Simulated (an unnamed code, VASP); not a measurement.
# PbO (Litharge): VASP beside the unnamed code

One calculation is typed for both programs; each brings its own data sets. How far apart do they land? The cell is taken from a series of runs on this material, whose earlier steps may have relaxed, scaled, displaced or heated it; both programs get it as it stands.

Main program and level: unnamed code; plane waves, with VASP 6.6.1 beside it; HSE06 with D3(BJ).

### 1. The starting structure

It takes space group P4/nmm (No. 129, tetragonal). The conventional cell has a = 3.990 Å, b = 3.990 Å, c = 4.760 Å, α = 90.00°, β = 90.00°, γ = 90.00°. Pb has 4 O at 2.33 Å nearest. Nearest to O lie 4 Pb at 2.33 Å. Farther neighbours and most contacts between anions are not listed.

Coordinates:

```xyz
4
Lattice="3.9900 0.0000 0.0000 0.0000 3.9900 0.0000 0.0000 0.0000 4.7600" Properties=species:S:1:pos:R:3 pbc="T T T"
Pb    0.0000    1.9950    1.3274
Pb    1.9950    0.0000    3.6826
O     0.0000    0.0000    0.1250
O     1.9950    1.9950    0.1250
```

### 2. VASP: single point, HSE06 with D3(BJ)

A single point takes one fixed geometry, so differences don't come from the geometry; what else differs is listed under the comparison.

Lines of VASP's logs that name or quote its potential files are left out.

The run reads the wave functions of an earlier VASP run, which isn't shown here.

INCAR reads:

```
SYSTEM = PbO
PREC = Accurate
ENCUT = 520
EDIFF = 1E-06
NELM = 100
ISMEAR = 0
SIGMA = 0.01
LREAL = .FALSE.
ALGO = Normal
LHFCALC = .TRUE.
AEXX = 0.25
GGA = PE
HFSCREEN = 0.208
IVDW = 12
VDW_S6 = 1
VDW_S8 = 2.31
VDW_A1 = 0.383
VDW_A2 = 5.685
LASPH = .TRUE.
NBANDS = 26
PRECFOCK = Fast
LORBIT = 11
LWAVE = .FALSE.
LCHARG = .FALSE.
KPAR = 4
NCORE = 2
ISIF = 2
```

POSCAR reads:

```
PbO
1.0
    3.9900000000      0.0000000000      0.0000000000
    0.0000000000      3.9900000000      0.0000000000
    0.0000000000      0.0000000000      4.7600000000
Pb O
2 2
Direct
    0.0000000000      0.5000000000      0.2788655462
    0.5000000000      0.0000000000      0.7736554622
    0.0000000000      0.0000000000      0.0262605042
    0.5000000000      0.5000000000      0.0262605042
```

KPOINTS reads:

```
Automatic mesh
0
Gamma
4 4 3
0 0 0
```

The projector-augmented-wave data sets are Pb_d and O (PBE family, release 64).

On the command line:

```console
mpirun -np 8 vasp_std
```

Numbers of over 12 decimals in the logs are rounded to 6 here.

The program printed:

```text
[banner, memory and clock lines left out]
running    8 mpi-ranks, on    1 nodes
 distrk:  each k-point on    2 cores,    4 groups
 distr:  one band on    2 cores,    1 groups

 POSCAR found type information on POSCAR PbO
 POSCAR found :  2 types and       4 ions
 LDA part: xc-table for (Slater+PW92), standard interpolation
 found WAVECAR, reading the header
 POSCAR, INCAR and KPOINTS ok, starting setup
 FFT: planning ... GRIDC
 FFT: planning ... GRID_SOFT
 FFT: planning ... GRID
 reading WAVECAR
 the WAVECAR file was read successfully
 initial charge from wavefunction
 entering main loop
       N       E                     dE             d eps       ncg     rms          rms(c)
DAV:   1    -0.263687427009E+02   -0.26369E+02   -0.10134E+00   806   0.108E+01    0.876E-01
DAV:   2    -0.263742586048E+02   -0.55159E-02   -0.12312E-01   786   0.216E+00    0.521E-01
DAV:   3    -0.263734465249E+02    0.81208E-03   -0.20464E-02   944   0.983E-01    0.373E-01
DAV:   4    -0.263724189349E+02    0.10276E-02   -0.12451E-03   906   0.480E-01    0.201E-01
DAV:   5    -0.263721475879E+02    0.27135E-03   -0.96786E-04   846   0.245E-01    0.945E-02
DAV:   6    -0.263720678065E+02    0.79781E-04   -0.70497E-05   824   0.981E-02    0.561E-02
DAV:   7    -0.263720497111E+02    0.18095E-04   -0.43858E-05   858   0.589E-02    0.352E-02
DAV:   8    -0.263720480983E+02    0.16128E-05   -0.10045E-05   726   0.258E-02    0.211E-02
DAV:   9    -0.263720484972E+02   -0.39885E-06   -0.34567E-06   638   0.157E-02
   1 F= -.27713174E+02 E0= -.27713174E+02  d E =-.463733E-45
```

Parts of OUTCAR (step 2):

```text
ion  position               nearest neighbor table
   1  0.000  0.500  0.279-   3 2.33   4 2.33   3 2.33   4 2.33   2 3.68   2 3.68   2 3.68   2 3.68
                             2 3.71   2 3.71   2 3.71   2 3.71
   2  0.500  0.000  0.774-   3 2.33   4 2.33   4 2.33   3 2.33   1 3.68   1 3.68   1 3.68   1 3.68
                             1 3.71   1 3.71   1 3.71   1 3.71
   3  0.000  0.000  0.026-   1 2.33   1 2.33   2 2.33   2 2.33
   4  0.500  0.500  0.026-   1 2.33   1 2.33   2 2.33   2 2.33

  LATTYP: Found a simple tetragonal cell.
 ALAT       =     3.9900000000
 C/A-ratio  =     1.1929824561

 Subroutine GETGRP returns: Found 16 space group operations
 (whereof  4 operations were pure point group operations)

The static configuration has the point symmetry C_2v.
 The point group associated with its full space group is D_4h.

 Found     12 irreducible k-points:

   k-points           NKPTS =     12   k-points in BZ     NKDIM =     48   number of bands    NBANDS=     26

   dimension x,y,z NGX =    30 NGY =   30 NGZ =   36
   dimension x,y,z NGXF=    60 NGYF=   60 NGZF=   72

   ENCUT  =  520.0 eV  38.22 Ry    6.18 a.u.   7.42  7.42  8.85*2*pi/ulx,y,z

   NELECT =      40.0000    total number of electrons

 k-points in reciprocal lattice and weights: Automatic mesh
   0.00000000  0.00000000  0.00000000       0.021
   0.25000000  0.00000000  0.00000000       0.083
   0.50000000  0.00000000  0.00000000       0.042
   0.25000000  0.25000000  0.00000000       0.083
   0.50000000  0.25000000  0.00000000       0.083
   0.50000000  0.50000000  0.00000000       0.021
   0.00000000  0.00000000  0.33333333       0.042
   0.25000000  0.00000000  0.33333333       0.167
   0.50000000  0.00000000  0.33333333       0.083
   0.25000000  0.25000000  0.33333333       0.167
   0.50000000  0.25000000  0.33333333       0.167
   0.50000000  0.50000000  0.33333333       0.042

  exchange ACFDT corr.  =         0.00000000  see jH, gK, PRB 81, 115126

 average (electrostatic) potential at core
       1 -85.1131       2 -85.1131       3 -62.5943       4 -62.5943

 E-fermi :   5.1051

 k-point     1 :       0.0000    0.0000    0.0000
  band No.  band energies     occupation
    ...
     16       0.1300      2.00000
     17       2.8749      2.00000
     18       2.9645      2.00000
     19       2.9645      2.00000
     20       5.0074      2.00000
     21       8.6471      0.00000
     22      11.3278      0.00000
     23      11.3278      0.00000
     24      12.2159      0.00000
     25      13.1534      0.00000
    ...

 k-point     2 :       0.2500    0.0000    0.0000
  band No.  band energies     occupation
    ...
     16       0.5255      2.00000
     17       2.1022      2.00000
     18       2.5241      2.00000
     19       2.6994      2.00000
     20       4.7416      2.00000
     21       9.3674      0.00000
     22       9.7979      0.00000
     23      11.7011      0.00000
     24      12.0997      0.00000
     25      13.1874      0.00000
    ...

 k-point     3 :       0.5000    0.0000    0.0000
  band No.  band energies     occupation
    ...
     16       1.3711      2.00000
     17       1.5024      2.00000
     18       1.5024      2.00000
     19       3.0929      2.00000
     20       3.0929      2.00000
     21       9.5031      0.00000
     22       9.5031      0.00000
     23      12.6576      0.00000
     24      12.6576      0.00000
     25      13.3305      0.00000
    ...

 Edisp (eV)   -1.34113

  Total      -1.31527    -1.31527    -1.34790     0.00000     0.00000     0.00000
  in kB     -27.80812   -27.80812   -28.49817     0.00000     0.00000     0.00000
  external pressure =      -28.04 kB  Pullay stress =        0.00 kB

  energy-cutoff  :      520.00
  volume of cell :       75.78
      direct lattice vectors                 reciprocal lattice vectors
     3.990000000  0.000000000  0.000000000     0.250626566  0.000000000  0.000000000
     0.000000000  3.990000000  0.000000000     0.000000000  0.250626566  0.000000000
     0.000000000  0.000000000  4.760000000     0.000000000  0.000000000  0.210084034

 POSITION                                       TOTAL-FORCE (eV/Angst)
 -----------------------------------------------------------------------------------
      0.00000      1.99500      1.32740         0.000000      0.000000     -0.733426
      1.99500      0.00000      3.68260        -0.000000      0.000000      0.733426
      0.00000      0.00000      0.12500         0.000000     -0.000000      0.000000
      1.99500      1.99500      0.12500         0.000000      0.000000      0.000000
 -----------------------------------------------------------------------------------
    total drift:                               -0.000001      0.000002      0.000071

  FREE ENERGIE OF THE ION-ELECTRON SYSTEM (eV)
  ---------------------------------------------------
  free  energy   TOTEN  =       -27.7131740025 eV

  energy  without entropy=      -27.7131740025  energy(sigma->0) =      -27.71317400

 total charge
# of ion       s       p       d       tot
------------------------------------------
    1        1.388   0.602   9.883  11.874
    2        1.388   0.602   9.883  11.874
    3        1.579   3.421   0.000   5.001
    4        1.579   3.421   0.000   5.001
--------------------------------------------------
tot          5.935   8.047  19.767  33.750

[... 3 further parts left out ...]
```

The run ends at a pressure of -2.80 GPa, with forces up to 0.73 eV/Å.

### 3. The unnamed code: single point, HSE06 with D3(BJ)

Unnamed-code runs on PAW files that the input asks for by source.

The same cell, functional and mesh now go to the unnamed code, which takes its cutoff from its data sets.

input.yaml reads:

```yaml
crystal:
  lattice:
    - [3.99, 0.0, 0.0]
    - [0.0, 3.99, 0.0]
    - [0.0, 0.0, 4.76]
  atoms:
    - { symbol: Pb, position: [0.0, 0.5, 0.2788655462] }
    - { symbol: Pb, position: [0.5, 0.0, 0.7736554622] }
    - { symbol: O, position: [0.0, 0.0, 0.0262605042] }
    - { symbol: O, position: [0.5, 0.5, 0.0262605042] }
kpoints:
  mp_grid: { grid: [4, 4, 3] }
hamiltonian:
  xc: hse06
  pseudopotentials: { kind: paw, source: dft }
  dispersion: d3bj
scf:
  occupations: { method: fixed }
  n_extra_bands: 5
  lower_state_search: "off"
  convergence: { dr2_threshold: 1.0e-09 }
output:
  eigenvalues: true
```

On the command line:

```console
dft run input.yaml --threads 16 --pin off --max-ram 73728MiB --backend cpu --events-out ev --progress --plain --runs-dir out
```

The program printed:

```text
scf.n_extra_bands = 5 over 28 filled bands (N_el = 56.0): the run solves 33 bands
Engine: dft, aarch64-unknown-linux-gnu
Pseudopotentials: kind: paw
Pseudopotential: Pb, paw, valence charge 22, recommended cutoff 580 eV (normal), Pb.paw
Pseudopotential: O, paw, valence charge 6, recommended cutoff 930 eV (normal), O.paw
Functional definition: HSE06
  parameter a = 0.25
  parameter omega = 0.11/bohr
  exchange = pbe_x - a*pbe_x_sr(omega) + a*exact_x_sr(omega)
  correlation = pbe_c
davidson cushion auto → on  (no smearing: the cushion is to keep the highest requested band from converging to the state above it; pin scf.eigensolver.cushion to override)
Crystal: 4 atoms, lattice volume = 75.780 Å³
Basis set: ecut = 930 eV, 4887 PW (Γ)
Bands: 33, of which v1, the nominal top of the filled ones, is band 28 counted from 1 (27 counted from 0)
Symmetry: 16 space group operations
Space group: P4/nmm (ITA 129), of the structure as read, at distance tolerance 4.2e-5 Å
k-points: 12 of 48
Non-local potential: Pb, projectors of the file, l = 0: 3, l = 1: 3, l = 2: 3, l = 3: 2
Non-local potential: O, projectors of the file, l = 0: 2, l = 1: 2, l = 2: 1
PAW form: soft (Blöchl's): semilocal exchange-correlation on the pseudo side does not see the compensation charge
PAW frozen core: Pb, regenerated for the run's functional, and the local potential with it (the file was generated under x = pbe(κ = 0.804, μ = 0.219515), c = pbe(β = 0.066725))
PAW frozen core: O, regenerated for the run's functional, and the local potential with it (the file was generated under x = pbe(κ = 0.804, μ = 0.219515), c = pbe(β = 0.066725))
PAW one-centre angular grid: Pb, 590 points (default); XC on 64 Gauss nodes
PAW one-centre angular grid: O, 110 points (default); XC on 64 Gauss nodes
Initial density: superposition of atomic densities (chi_scale 0.1, normalization cell, long waves kept (reshape's long-wave potential 0.09 eV rms))
Initial wavefunctions: pseudopotential atomic-orbital guess
Functional: x = pbe(κ = 0.804, μ = 0.219515), c = pbe(β = 0.066725), warm-up for x = pbe(κ = 0.804, μ = 0.219515) + 0.25 (exact − pbe) at short range (hse, ω = 0.207870 Å⁻¹), c = pbe(β = 0.066725); HSE06 as pw.x's `hse` composes it (authors' and Libxc's form: `xc: wpbeh`)
SCF iter   1: F=—  HF=-31721.999184 eV  |F-HF|=—  |Δ(HF+E_count)|=         —  Δρ=4.32e-2  dr2=1.54e0  ethr=1.00e-1  ⟨swp⟩=3.8  Hψ=1022  notcnv=0
preconditioner: auto → none  [insulator: Δε(μ)=1.183 eV  Ē_g=16.306 eV  n_scr=26 (ndim 8)  ℏωp=27.0 eV  f_vac=0.006]
SCF iter   2: F=—  HF=-31721.748408 eV  |F-HF|=—  |Δ(HF+E_count)|=   2.51e-1  Δρ=3.33e-2  dr2=5.14e-1  ethr=2.75e-3  ⟨swp⟩=3.3  Hψ=1122  notcnv=0
SCF iter   3: F=—  HF=-31721.724191 eV  |F-HF|=—  |Δ(HF+E_count)|=   2.42e-2  Δρ=1.71e-2  dr2=3.03e-1  ethr=9.17e-4  ⟨swp⟩=3.2  Hψ=1026  notcnv=0  defer=2
iter 4 solved again at ethr=2.42e-5 eV; its pass at ethr=5.41e-4 eV (dr2=1.36e-2 eV) is discarded
SCF iter   4: F=—  HF=-31721.674968 eV  |F-HF|=—  |Δ(HF+E_count)|=   4.92e-2  Δρ=5.14e-3  dr2=1.36e-2  ethr=2.42e-5  ⟨swp⟩=2.3  Hψ=1783  notcnv=0
SCF iter   5: F=—  HF=-31721.677242 eV  |F-HF|=—  |Δ(HF+E_count)|=   2.27e-3  Δρ=7.57e-4  dr2=2.34e-4  ethr=2.42e-5  ⟨swp⟩=3.1  Hψ=939  notcnv=0  defer=1
SCF iter   6: F=-31721.677471 eV  HF=-31721.677460 eV  |F-HF|=1.02e-5  |Δ(HF+E_count)|=   2.19e-4  Δρ=1.98e-4  dr2=1.10e-5  ethr=4.18e-7  ⟨swp⟩=3.1  Hψ=1221  notcnv=0  defer=1
SCF 1 stopped early in 6 iterations: F = -31721.677471 eV  dr2 = 1.10e-5
  greatest PAW one-centre occupation: 1.000 electrons in one spin orbital (limit 2), on the Pb atom at site 1 (counted from 0), in its partial waves of l = 0
Initial density: handed on by an earlier stage of this run
Initial wavefunctions: those handed on with the density
Functional: x = pbe(κ = 0.804, μ = 0.219515) + 0.25 (exact − pbe) at short range (hse, ω = 0.207870 Å⁻¹), c = pbe(β = 0.066725); HSE06 as pw.x's `hse` composes it (authors' and Libxc's form: `xc: wpbeh`)
Exchange kernel: α = 0.2500, screened, ω = 0.2079 Å⁻¹, Wigner–Seitz truncation, v(0) = 1029.8522 eV·Å³, q-mesh 4×4×3, nearest image of the exchange supercell L = 14.28 Å, pair-density grid 40×40×48, without the augmentation charges, whose exchange is taken in its separable form by FFT convolution over the k-point mesh (the finest that the files' search goes to), smooth part of the exact exchange by density-matrix convolution
Frozen-core exchange: fock
SCF iter   1: F=—  HF=-31726.623788 eV  |F-HF|=—  |Δ(HF+E_count)|=         —  Δρ=9.60e-3  dr2=8.09e-2  ethr=1.96e-7  ⟨swp⟩=6.9  Hψ=2191  notcnv=0
preconditioner: auto → none  [insulator: Δε(μ)=1.655 eV  Ē_g=18.162 eV  n_scr=26 (ndim 8)  ℏωp=27.0 eV  f_vac=0.067]
SCF iter   2: F=—  HF=-31726.600911 eV  |F-HF|=—  |Δ(HF+E_count)|=   2.29e-2  Δρ=2.39e-3  dr2=4.71e-3  ethr=1.96e-7  ⟨swp⟩=5.0  Hψ=1685  notcnv=0
SCF iter   3: F=—  HF=-31726.617794 eV  |F-HF|=—  |Δ(HF+E_count)|=   1.69e-2  Δρ=1.44e-3  dr2=1.04e-3  ethr=1.96e-7  ⟨swp⟩=4.2  Hψ=1592  notcnv=0
SCF iter   4: F=—  HF=-31726.617497 eV  |F-HF|=—  |Δ(HF+E_count)|=   2.97e-4  Δρ=2.10e-4  dr2=5.12e-5  ethr=1.96e-7  ⟨swp⟩=3.2  Hψ=1275  notcnv=0
SCF iter   5: F=-31726.617685 eV  HF=-31726.617694 eV  |F-HF|=8.66e-6  |Δ(HF+E_count)|=   1.96e-4  Δρ=1.32e-4  dr2=1.25e-5  ethr=5.62e-8  ⟨swp⟩=3.6  Hψ=1187  notcnv=0
SCF 2 stopped early in 5 iterations: F = -31726.617685 eV  dr2 = 1.25e-5
hybrid outer 1: dexx = +1.981e-2 eV, tail = 3.84e-5 eV
Exchange kernel: α = 0.2500, screened, ω = 0.2079 Å⁻¹, Wigner–Seitz truncation, v(0) = 1029.8522 eV·Å³, q-mesh 4×4×3, nearest image of the exchange supercell L = 14.28 Å, pair-density grid 40×40×48, without the augmentation charges, whose exchange is taken in its separable form by FFT convolution over the k-point mesh (the finest that the files' search goes to), smooth part of the exact exchange by density-matrix convolution
Frozen-core exchange: fock
SCF iter   1: F=—  HF=-31726.617838 eV  |F-HF|=—  |Δ(HF+E_count)|=         —  Δρ=3.54e-5  dr2=6.49e-7  ethr=3.43e-7  ⟨swp⟩=2.4  Hψ=881  notcnv=0
preconditioner: auto → none  [insulator: Δε(μ)=1.576 eV  Ē_g=18.123 eV  n_scr=26 (ndim 8)  ℏωp=27.0 eV  f_vac=0.075]
SCF iter   2: F=—  HF=-31726.617839 eV  |F-HF|=—  |Δ(HF+E_count)|=   7.37e-7  Δρ=2.97e-5  dr2=6.25e-7  ethr=9.23e-10  ⟨swp⟩=4.2  Hψ=1333  notcnv=0  defer=1
iter 3 solved again at ethr=4.19e-11 eV; its pass at ethr=9.23e-10 eV (dr2=2.35e-8 eV) is discarded
SCF iter   3: F=—  HF=-31726.617839 eV  |F-HF|=—  |Δ(HF+E_count)|=   1.28e-7  Δρ=7.90e-6  dr2=2.39e-8  ethr=4.19e-11  ⟨swp⟩=2.0  Hψ=1826  notcnv=0
SCF iter   4: F=—  HF=-31726.617839 eV  |F-HF|=—  |Δ(HF+E_count)|=   1.74e-8  Δρ=1.91e-6  dr2=1.58e-9  ethr=4.07e-11  ⟨swp⟩=3.7  Hψ=1082  notcnv=0  defer=3
SCF iter   5: F=-31726.617839 eV  HF=-31726.617839 eV  |F-HF|=1.20e-10  |Δ(HF+E_count)|=  2.07e-10  Δρ=5.57e-7  dr2=4.25e-10  ethr=2.82e-12 (applied; sched 2.57e-12)  ⟨swp⟩=3.1  Hψ=1121  notcnv=0
SCF 3 converged in 5 iterations: F = -31726.617839 eV  dr2 = 4.25e-10
hybrid outer 2: dexx = +6.121e-7 eV, tail = 2.81e-9 eV, Δε = 1.62e-3 eV (about 1.80e-5 eV left of the loop's levels)
hybrid SCF converged: 2 outer / 10 inner (+6 warm-up), last move |dexx| = 6.12e-7 eV, tail = 2.81e-9 eV
Stability not checked: this state was not tested for a lower state beside it, because the functional holds exact exchange (a hybrid, or Hartree-Fock), whose exchange loop this test does not read (fock_operator; see scf.lower_state_search)
Free energy (F): -31726.617839 eV
Frozen-core exchange: fock
Harris-Foulkes:  -31726.617839 eV  (|F-HF|=1.20e-10)
Internal energy: -31726.617839 eV  (E = F + TS)
E sigma→0 (E₀):  -31726.617839 eV
Fermi energy:    10.359723 eV
--- Per-component energies (eV) ---
  E_band       = -1498.313168
  E_kinetic    = 2089.007388
  E_local      = -11496.115233  (includes V_loc(G=0)·N_el)
  E_nonlocal   = 2953.961571
  E_hartree    = 3703.417182
  E_xc         = -525.246970
  E_vxc        = -642.271782  (∫ρ·V_xc dr)
  E_exx        = -219.350664  (= α·E_x^exact, valence–valence)
  E_paw        = -21242.608936  (= ΣΔE_a)
  E_vpaw       = -1371.028034  (= ΣTr[D̂ρ^β])
  E_aug_tail   = -0.000005  (compensation charges beyond the density's cutoff)
  E_ewald      = -6984.857371
  E_disp       = -1.341429  (pairwise vdW)
  E_core_change = -3.483371  (= ΣΔE_core)
  E_smearing   = -0.000000  (= −TS)
  E_closure    = -0.000000  (closes the sum)
  Σ components = -31726.617839   (vs F -31726.617839, Δ=0.00e0)
--- Band table (eV; the first three rows and the last of 12) ---
  k-point 0: bands = [... 24 lower, 8.2284, 8.3161, 8.3161, 10.3597, 14.0240, 16.6756, 16.6756, 17.5834, ... 1 higher]
  k-point 1: bands = [... 24 lower, 8.1750, 8.2999, 8.2999, 9.7194, 13.3735, 15.1665, 15.1665, 15.7382, ... 1 higher]
  k-point 2: bands = [... 24 lower, 7.4530, 7.8777, 8.0515, 10.0868, 14.7248, 15.1699, 17.0484, 17.4558, ... 1 higher]
  k-point 11: bands = [... 24 lower, 7.9254, 7.9254, 8.9789, 8.9789, 13.6012, 13.6012, 17.2600, 17.2600, ... 1 higher]
```

It took 11 s on 16 threads of Arm Neoverse V2, shared host; peak memory 5 GiB.

### 4. Comparison

Known differences besides the potentials themselves: exact exchange at q = 0 is treated differently, which shows on coarse meshes; VASP keeps PBE cores, the unnamed code makes them for the functional; fixed occupations in the unnamed code, narrow Gaussian smearing in VASP; the data sets hold 56 valence electrons in the unnamed code (on PAW files that the input asks for by source) and 40 in VASP; the cutoff is 930 eV in the unnamed code and 520 eV in VASP; VASP takes a coarser grid for exact exchange (PRECFOCK = Fast). Total energies have different zeros and are not compared.

The two programs side by side:

| quantity | unnamed code | VASP | difference |
| --- | --- | --- | --- |
| gap on the k mesh (eV) | 1.576 | 1.579 | -0.002 |

A gap on the mesh is an upper bound, since the band edges may lie between its points; neither run holds spin-orbit coupling, which can move the band edges of a compound of Pb.

### 5. What came out

```json
{
 "difference in gap on the k mesh (single point, HSE06 with D3(BJ))": "-0.0022 eV"
}
```

What this shows: The difference in gap on the k mesh is -0.0022 eV (single point, HSE06 with D3(BJ)), within the 0.08 eV picked in this series as the mark of a large difference. The data sets hold unlike numbers of valence electrons (56 in the unnamed code and 40 in VASP), so part of the differences may come from the potentials. How closely two codes agree says nothing of how well the functional describes the real material.

[Lines on the potential files, build, host, timing and source positions are cut from VASP's logs without a mark.]

[Logs are printed without paths, hosts, clocks, repeated set-up lines and the standing remarks that a program may print on its own settings, such as how far it seeks lower states.]

[Hosts, paths, dates, database ids (printed as entryN), source tags and the programs' standing remarks are cut or masked in the printed files.]

[VASP runs that did not converge can be left out without a line of their own.]
